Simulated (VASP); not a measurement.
# CaPd (P4/mmm) in VASP: single point with r2SCAN

Aim: the single point of CaPd with r2SCAN.

All numbers are computed with VASP 6.6.1; they aren't measurements. Logs are shortened: lines on timing, memory, paths and dates and some standing lists are left out, and cuts for length are marked.

## (1) The cell of the first run

The structure is tetragonal, space group P4/mmm (No. 123). The conventional cell has a = 3.506 Å, b = 3.506 Å, c = 3.330 Å, α = 90.00°, β = 90.00°, γ = 90.00°. Ca (site symmetry 4/mmm) has 8 Pd at 2.99 Å and 6 Ca at 3.33 to 3.51 Å within 3.9 Å. Pd (site symmetry 4/mmm) has 8 Ca at 2.99 Å and 6 Pd at 3.33 to 3.51 Å within 3.9 Å.

## (2) Single point, r2SCAN (strain +0.000 along x and y, -0.050 along z)

File POSCAR:

```
CaPd
1.0
    3.5056854800      0.0000000000      0.0000000000
    0.0000000000      3.5056854800      0.0000000000
    0.0000000000      0.0000000000      3.3304012060
Ca Pd
1 1
Direct
    0.0000000000      0.0000000000      0.0000000000
    0.5000000000      0.5000000000      0.5000000000
```

File INCAR.step1:

```
PREC = Accurate ; ENCUT = 520
ISMEAR = 0 ; SIGMA = 0.15
LREAL = F ; LASPH = T
NELM = 100 ; NBANDS = 17
GGA = PE ; ALGO = Normal
EDIFF = 1E-4 ; LWAVE = T
LCHARG = F
```

File INCAR.step2:

```
PREC = Accurate ; ENCUT = 520
EDIFF = 1E-7 ; ISMEAR = 0
SIGMA = 0.15 ; LREAL = F
LASPH = T ; NELM = 100
ALGO = Normal ; ISIF = 2
LWAVE = F ; LCHARG = F
METAGGA = R2SCAN ; LMIXTAU = T
NBANDS = 17 ; ISTART = 1
```

File KPOINTS:

```
regular mesh
0
Gamma
  14 14 14
```

Potentials or basis: VASP PAW PBE potentials, release 64 (Ca_sv, Pd).

On the command line:

```bash
$ cat potpaw_PBE.64/Ca_sv/POTCAR potpaw_PBE.64/Pd/POTCAR > POTCAR
$ cp INCAR.step1 INCAR
$ mpirun -np 1 vasp_std > vasp.out
$ cp INCAR.step2 INCAR
$ mpirun -np 1 vasp_std > vasp.out
```

OUTCAR:

```text
PREC = Accurate
   ENCUT = 520
   EDIFF = 1E-7
   ISMEAR = 0
   LREAL = F
   LASPH = T
   NELM = 100
   ISIF = 2
   METAGGA = R2SCAN
   ISTART = 1

 ion  position               nearest neighbor table
   1  0.000  0.000  0.000-   2 2.99   2 2.99   2 2.99   2 2.99   2 2.99   2 2.99   2 2.99   2 2.99

   2  0.500  0.500  0.500-   1 2.99   1 2.99   1 2.99   1 2.99   1 2.99   1 2.99   1 2.99   1 2.99

  LATTYP: Found a simple tetragonal cell.
 ALAT       =     3.5056854800
 C/A-ratio  =     0.9500000000

  Lattice vectors:

 A1 = (   3.5056854800,   0.0000000000,   0.0000000000)
 A2 = (   0.0000000000,   3.5056854800,   0.0000000000)
 A3 = (   0.0000000000,   0.0000000000,   3.3304012060)

Analysis of symmetry for initial positions (statically):
=====================================================================
 Subroutine PRICEL returns:
 Original cell was already a primitive cell.

 Routine SETGRP: Setting up the symmetry group for a
 simple tetragonal supercell.

 Subroutine GETGRP returns: Found 16 space group operations
 (whereof 16 operations were pure point group operations)
 out of a pool of 16 trial point group operations.

The static configuration has the point symmetry D_4h.

Analysis of symmetry for dynamics (positions and initial velocities):
=====================================================================
 Subroutine PRICEL returns:
 Original cell was already a primitive cell.

 Routine SETGRP: Setting up the symmetry group for a
 simple tetragonal supercell.

 Subroutine GETGRP returns: Found 16 space group operations
 (whereof 16 operations were pure point group operations)
 out of a pool of 16 trial point group operations.

The dynamic configuration has the point symmetry D_4h.

 Subroutine INISYM returns: Found 16 space group operations
 (whereof 16 operations are pure point group operations),
 and found     1 'primitive' translations

----------------------------------------------------------------------------------------

                                     Primitive cell

  volume of cell :      40.9301

  direct lattice vectors                    reciprocal lattice vectors
     3.505685480  0.000000000  0.000000000     0.285250918  0.000000000  0.000000000
     0.000000000  3.505685480  0.000000000     0.000000000  0.285250918  0.000000000
     0.000000000  0.000000000  3.330401206     0.000000000  0.000000000  0.300264124

  length of vectors
     3.505685480  3.505685480  3.330401206     0.285250918  0.285250918  0.300264124

  position of ions in fractional coordinates (direct lattice)
     0.000000000  0.000000000  0.000000000
     0.500000000  0.500000000  0.500000000

  ion indices of the primitive-cell ions
   primitive index   ion index
                 1           1
                 2           2

----------------------------------------------------------------------------------------

 KPOINTS: regular mesh

Automatic generation of k-mesh.
 Grid dimensions read from file:
 generate k-points for:   14   14   14

 Generating k-lattice:

  Cartesian coordinates                     Fractional coordinates (reciprocal lattice)
     0.020375066  0.000000000  0.000000000     0.071428571  0.000000000  0.000000000
     0.000000000  0.020375066  0.000000000     0.000000000  0.071428571  0.000000000
     0.000000000  0.000000000  0.021447437     0.000000000  0.000000000  0.071428571

  Length of vectors
     0.020375066  0.020375066  0.021447437

  Shift w.r.t. Gamma in fractional coordinates (k-lattice)
     0.000000000  0.000000000  0.000000000

 Subroutine IBZKPT returns following result:
 ===========================================

 Found    288 irreducible k-points:

 Following reciprocal coordinates:
            Coordinates               Weight
  0.000000  0.000000  0.000000      1.000000
  0.071429  0.000000  0.000000      4.000000
  0.142857  0.000000  0.000000      4.000000
  0.214286  0.000000  0.000000      4.000000
  0.285714  0.000000  0.000000      4.000000
  0.357143  0.000000  0.000000      4.000000
[... 16 lines left out ...]
  0.285714  0.214286  0.000000      8.000000
  0.357143  0.214286  0.000000      8.000000
 [... further k-points ...]
   k-points           NKPTS =    288   k-points in BZ     NKDIM =    288   number of bands    NBANDS=     17
   number of dos      NEDOS =    301   number of ions     NIONS =      2
   total plane-waves  NPLWV =  21952
   dimension x,y,z NGX =    28 NGY =   28 NGZ =   28
   dimension x,y,z NGXF=    56 NGYF=   56 NGZF=   56
   ions per type =               1   1
   NGX,Y,Z   is equivalent  to a cutoff of  13.28, 13.28, 13.98 a.u.
   NGXF,Y,Z  is equivalent  to a cutoff of  26.56, 26.56, 27.95 a.u.
 SYSTEM =  unknown system
   PREC   = accura    normal or accurate (medium, high low for compatibility)
   ISTART =      1    job   : 0-new  1-cont  2-samecut
   ICHARG =      0    charge: 1-file 2-atom 10-const
   ISPIN  =      1    spin polarized calculation?
   LNONCOLLINEAR =      F non collinear calculations
   LSORBIT =      F    spin-orbit coupling
   LASPH  =      T    aspherical Exc in radial PAW
   ENCUT  =  520.0 eV  38.22 Ry    6.18 a.u.   6.52  6.52  6.19*2*pi/ulx,y,z
   NELM   =    100;   NELMIN=  2; NELMDL=  0     # of ELM steps
   EDIFF  = 0.1E-06   stopping-criterion for ELM
   LREAL  =      F    real-space projection
   EDIFFG = 0.1E-05   stopping-criterion for IOM
   NSW    =      0    number of steps for IOM
   IBRION =     -1    ionic relax: 0-MD 1-quasi-New 2-CG
   NFREE  =      0    steps in history (QN), initial steepest desc. (CG)
   ISIF   =      2    stress and relaxation
   ISYM   =      2    0-nonsym 1-usesym 2-fastsym
   POTIM  = 0.5000    time-step for ionic-motion
   TEBEG  =    0.0;   TEEND  =   0.0 temperature during run
   PSTRESS=    0.0 pullay stress
   NELECT =      20.0000    total number of electrons
   NUPDOWN=      -1.0000    fix difference up-down
   EMIN   =  10.00;   EMAX   =-10.00  energy-range for DOS
   EFERMI =   0.00;   METHOD = LEGACY
   ISMEAR =     0;   SIGMA  =   0.15  broadening in eV -4-tet -1-fermi 0-gaus
   EFERMI_NEDOS =   21; number of points for ismear=-14 and -15
   IALGO  =     38    algorithm
   IMIX   =      4    mixing-type and parameters
     AMIX     =   0.40;   BMIX     =  1.00
     AMIX_MAG =   1.60;   BMIX_MAG =  1.00
  volume/ion in A,a.u.               =      20.47       138.10
  Fermi-wavevector in a.u.,A,eV,Ry     =   1.289449  2.436704 22.622101  1.662678
  Thomas-Fermi vector in A             =   2.421341
   LORBIT       =      0    0 simple, 1 ext, 2 COOP (PROOUT), +10 PAW based schemes
   METAGGA = R2SCAN    functional components
   LHFCALC =     F    Hartree Fock is set to
   AEXX    =    0.0000 exact exchange contribution
   IVDW    =     0    specifies the selected vdW correction
   LEPSILON=     F    determine dielectric tensor
   LRPA    =     F    only Hartree local field effects (RPA)
 non-spin polarized calculation
 Gauss-broadening in eV      SIGMA  =   0.15
  energy-cutoff  :      520.00
  volume of cell :       40.93
 maximum number of plane-waves:      1125
 NGX is ok and might be reduce to    28
   NGX = 13   NGY = 13   NGZ = 13

 number of electron      19.9999994 magnetization

 Free energy of the ion-electron system (eV)
  ---------------------------------------------------
  ext. energy  EPLUGINS =         0.00000000
  ---------------------------------------------------
  free energy    TOTEN  =       -31.26833365 eV

  energy without entropy =      -31.25940193  energy(sigma->0) =      -31.26386779

 E-fermi :   5.9554     XC(G=0): -11.4317

 val. band max:        5.9528503711   @ k =   0.5000   0.2143   0.2143
 cond. band min:       5.9599978715   @ k =   0.5000   0.2857   0.0000
 fundamental gap:      0.0071475004
 Fermi energy:         5.9554483431

 k-point     1 :       0.0000    0.0000    0.0000
  band No.  band energies     occupation
      1     -36.3335      2.00000
      2     -16.3907      2.00000
      3     -16.3907      2.00000
      4     -16.3807      2.00000
      5       0.3146      2.00000
      6       2.0920      2.00000
[... 9 lines left out ...]
     16      13.6203      0.00000
     17      13.6203      0.00000

 k-point     2 :       0.0714    0.0000    0.0000
  band No.  band energies     occupation
      1     -36.3324      2.00000
      2     -16.4043      2.00000
      3     -16.3900      2.00000
      4     -16.3800      2.00000
      5       0.3972      2.00000
      6       2.1267      2.00000
[... 9 lines left out ...]
     16      13.3720      0.00000
     17      14.0556      0.00000

 k-point     3 :       0.1429    0.0000    0.0000
  band No.  band energies     occupation
      1     -36.3294      2.00000
      2     -16.4419      2.00000
      3     -16.3879      2.00000
      4     -16.3779      2.00000
      5       0.6386      2.00000
      6       2.1962      2.00000
[... 9 lines left out ...]
     16      12.8468      0.00000
     17      14.9116      0.00000

 k-point     4 :       0.2143    0.0000    0.0000
  band No.  band energies     occupation
      1     -36.3250      2.00000
      2     -16.4958      2.00000
      3     -16.3849      2.00000
      4     -16.3749      2.00000
      5       1.0163      2.00000
      6       2.2806      2.00000
[... 9 lines left out ...]
     16      12.4418      0.00000
     17      15.9108      0.00000
[... 343 lines left out ...]
      1     -36.3170      2.00000
      2     -16.4932      2.00000
      3     -16.4749      2.00000
      4     -16.3675      2.00000
      5       1.5687      2.00000
      6       2.4759      2.00000
[... 9 lines left out ...]
     16      13.1280      0.00000
     17      14.8209      0.00000

 k-point    23 :       0.2857    0.2143    0.0000
  band No.  band energies     occupation
      1     -36.3125      2.00000
      2     -16.5411      2.00000
      3     -16.4760      2.00000
      4     -16.3632      2.00000
      5       1.8685      2.00000
      6       2.5662      2.00000
[... 9 lines left out ...]
     16      12.9096      0.00000
     17      15.1960      0.00000

 k-point    24 :       0.3571    0.2143    0.0000
  band No.  band energies     occupation
      1     -36.3083      2.00000
      2     -16.5900      2.00000
      3     -16.4707      2.00000
      4     -16.3594      2.00000
      5       2.0993      2.00000
      6       2.6375      2.00000
[... 9 lines left out ...]
     16      12.7671      0.00000
     17      15.7617      0.00000

 [... further k-points ...]

------------------------ aborting loop because EDIFF is reached ----------------------------------------

  FORCE on cell =-STRESS in cart. coord.  units (eV):
  Direction    XX          YY          ZZ          XY          YZ          ZX
  --------------------------------------------------------------------------------------
  -------------------------------------------------------------------------------------
  Total        0.7988317      0.7988317      1.2128199      0.0000000      0.0000000      0.0000000
  in kB       31.2696804     31.2696804     47.4749429      0.0000000      0.0000000      0.0000000
  external PRESSURE =      36.6714346 kB  Pullay stress =       0.0000000 kB

 VOLUME and BASIS-vectors are now :
 -----------------------------------------------------------------------------
  energy-cutoff  :      520.00
  volume of cell :       40.93
      direct lattice vectors                 reciprocal lattice vectors
     3.505685480  0.000000000  0.000000000     0.285250918  0.000000000  0.000000000
     0.000000000  3.505685480  0.000000000     0.000000000  0.285250918  0.000000000
     0.000000000  0.000000000  3.330401206     0.000000000  0.000000000  0.300264124

 POSITION                                       TOTAL-FORCE (eV/Angst)
 -----------------------------------------------------------------------------------
      0.00000      0.00000      0.00000         0.000000      0.000000      0.000000
      1.75284      1.75284      1.66520         0.000000      0.000000      0.000000
 -----------------------------------------------------------------------------------
    total drift:                                0.000000      0.000000      0.000000

  FREE ENERGIE OF THE ION-ELECTRON SYSTEM (eV)
  ---------------------------------------------------
  free  energy   TOTEN  =       -31.2683336530 eV

  energy  without entropy=      -31.2594019279  energy(sigma->0) =      -31.26386779
```

It took 12 min on 1 thread of Intel Xeon Platinum 8375C at 2.90GHz (Ice Lake), shared host; peak memory 0.34 GiB.

What came out:

- Free energy: -31.2683 eV
- Pressure: 3.7 GPa
- Band gap on the k mesh: zero (bands 10 and 11 overlap by 1.03 eV)

Stress tensor (GPa, compression positive):
```
3.13 0.00 0.00
0.00 3.13 0.00
0.00 0.00 4.75
```

Levels at points of the mesh, in eV from the Fermi level:
```
           k point  band 6  band 7  band 8  band 9  band 10  band 11  band 12  band 13  band 14  band 15
(0.00, 0.00, 0.00)   -3.86   -3.82   -2.45   -2.25    -2.25     3.14     3.41     6.18     6.26     6.26
(0.50, 0.00, 0.00)   -3.40   -2.65   -2.47   -2.12    -1.74    -0.59     2.39     3.59     4.15     5.92
(0.50, 0.50, 0.00)   -3.78   -2.74   -2.74   -1.74    -0.07     1.33     1.33     3.39     5.78     5.78
(0.00, 0.00, 0.50)   -3.33   -2.67   -2.67   -2.25    -1.48     0.02     2.60     3.49     3.49     5.77
(0.50, 0.00, 0.50)   -3.80   -3.00   -2.98   -1.61     0.36     1.61     1.68     3.90     5.47     5.75
(0.50, 0.50, 0.50)   -3.22   -3.14   -1.70   -1.51     0.26     0.26     0.48     5.10     6.80     6.98
```

Caveat: the cell differs from its parent crystal (strain +0.000 along x and y, -0.050 along z); the cell stands under pressure; the PAW data sets were made with another functional, which shifts forces and pressure a little.
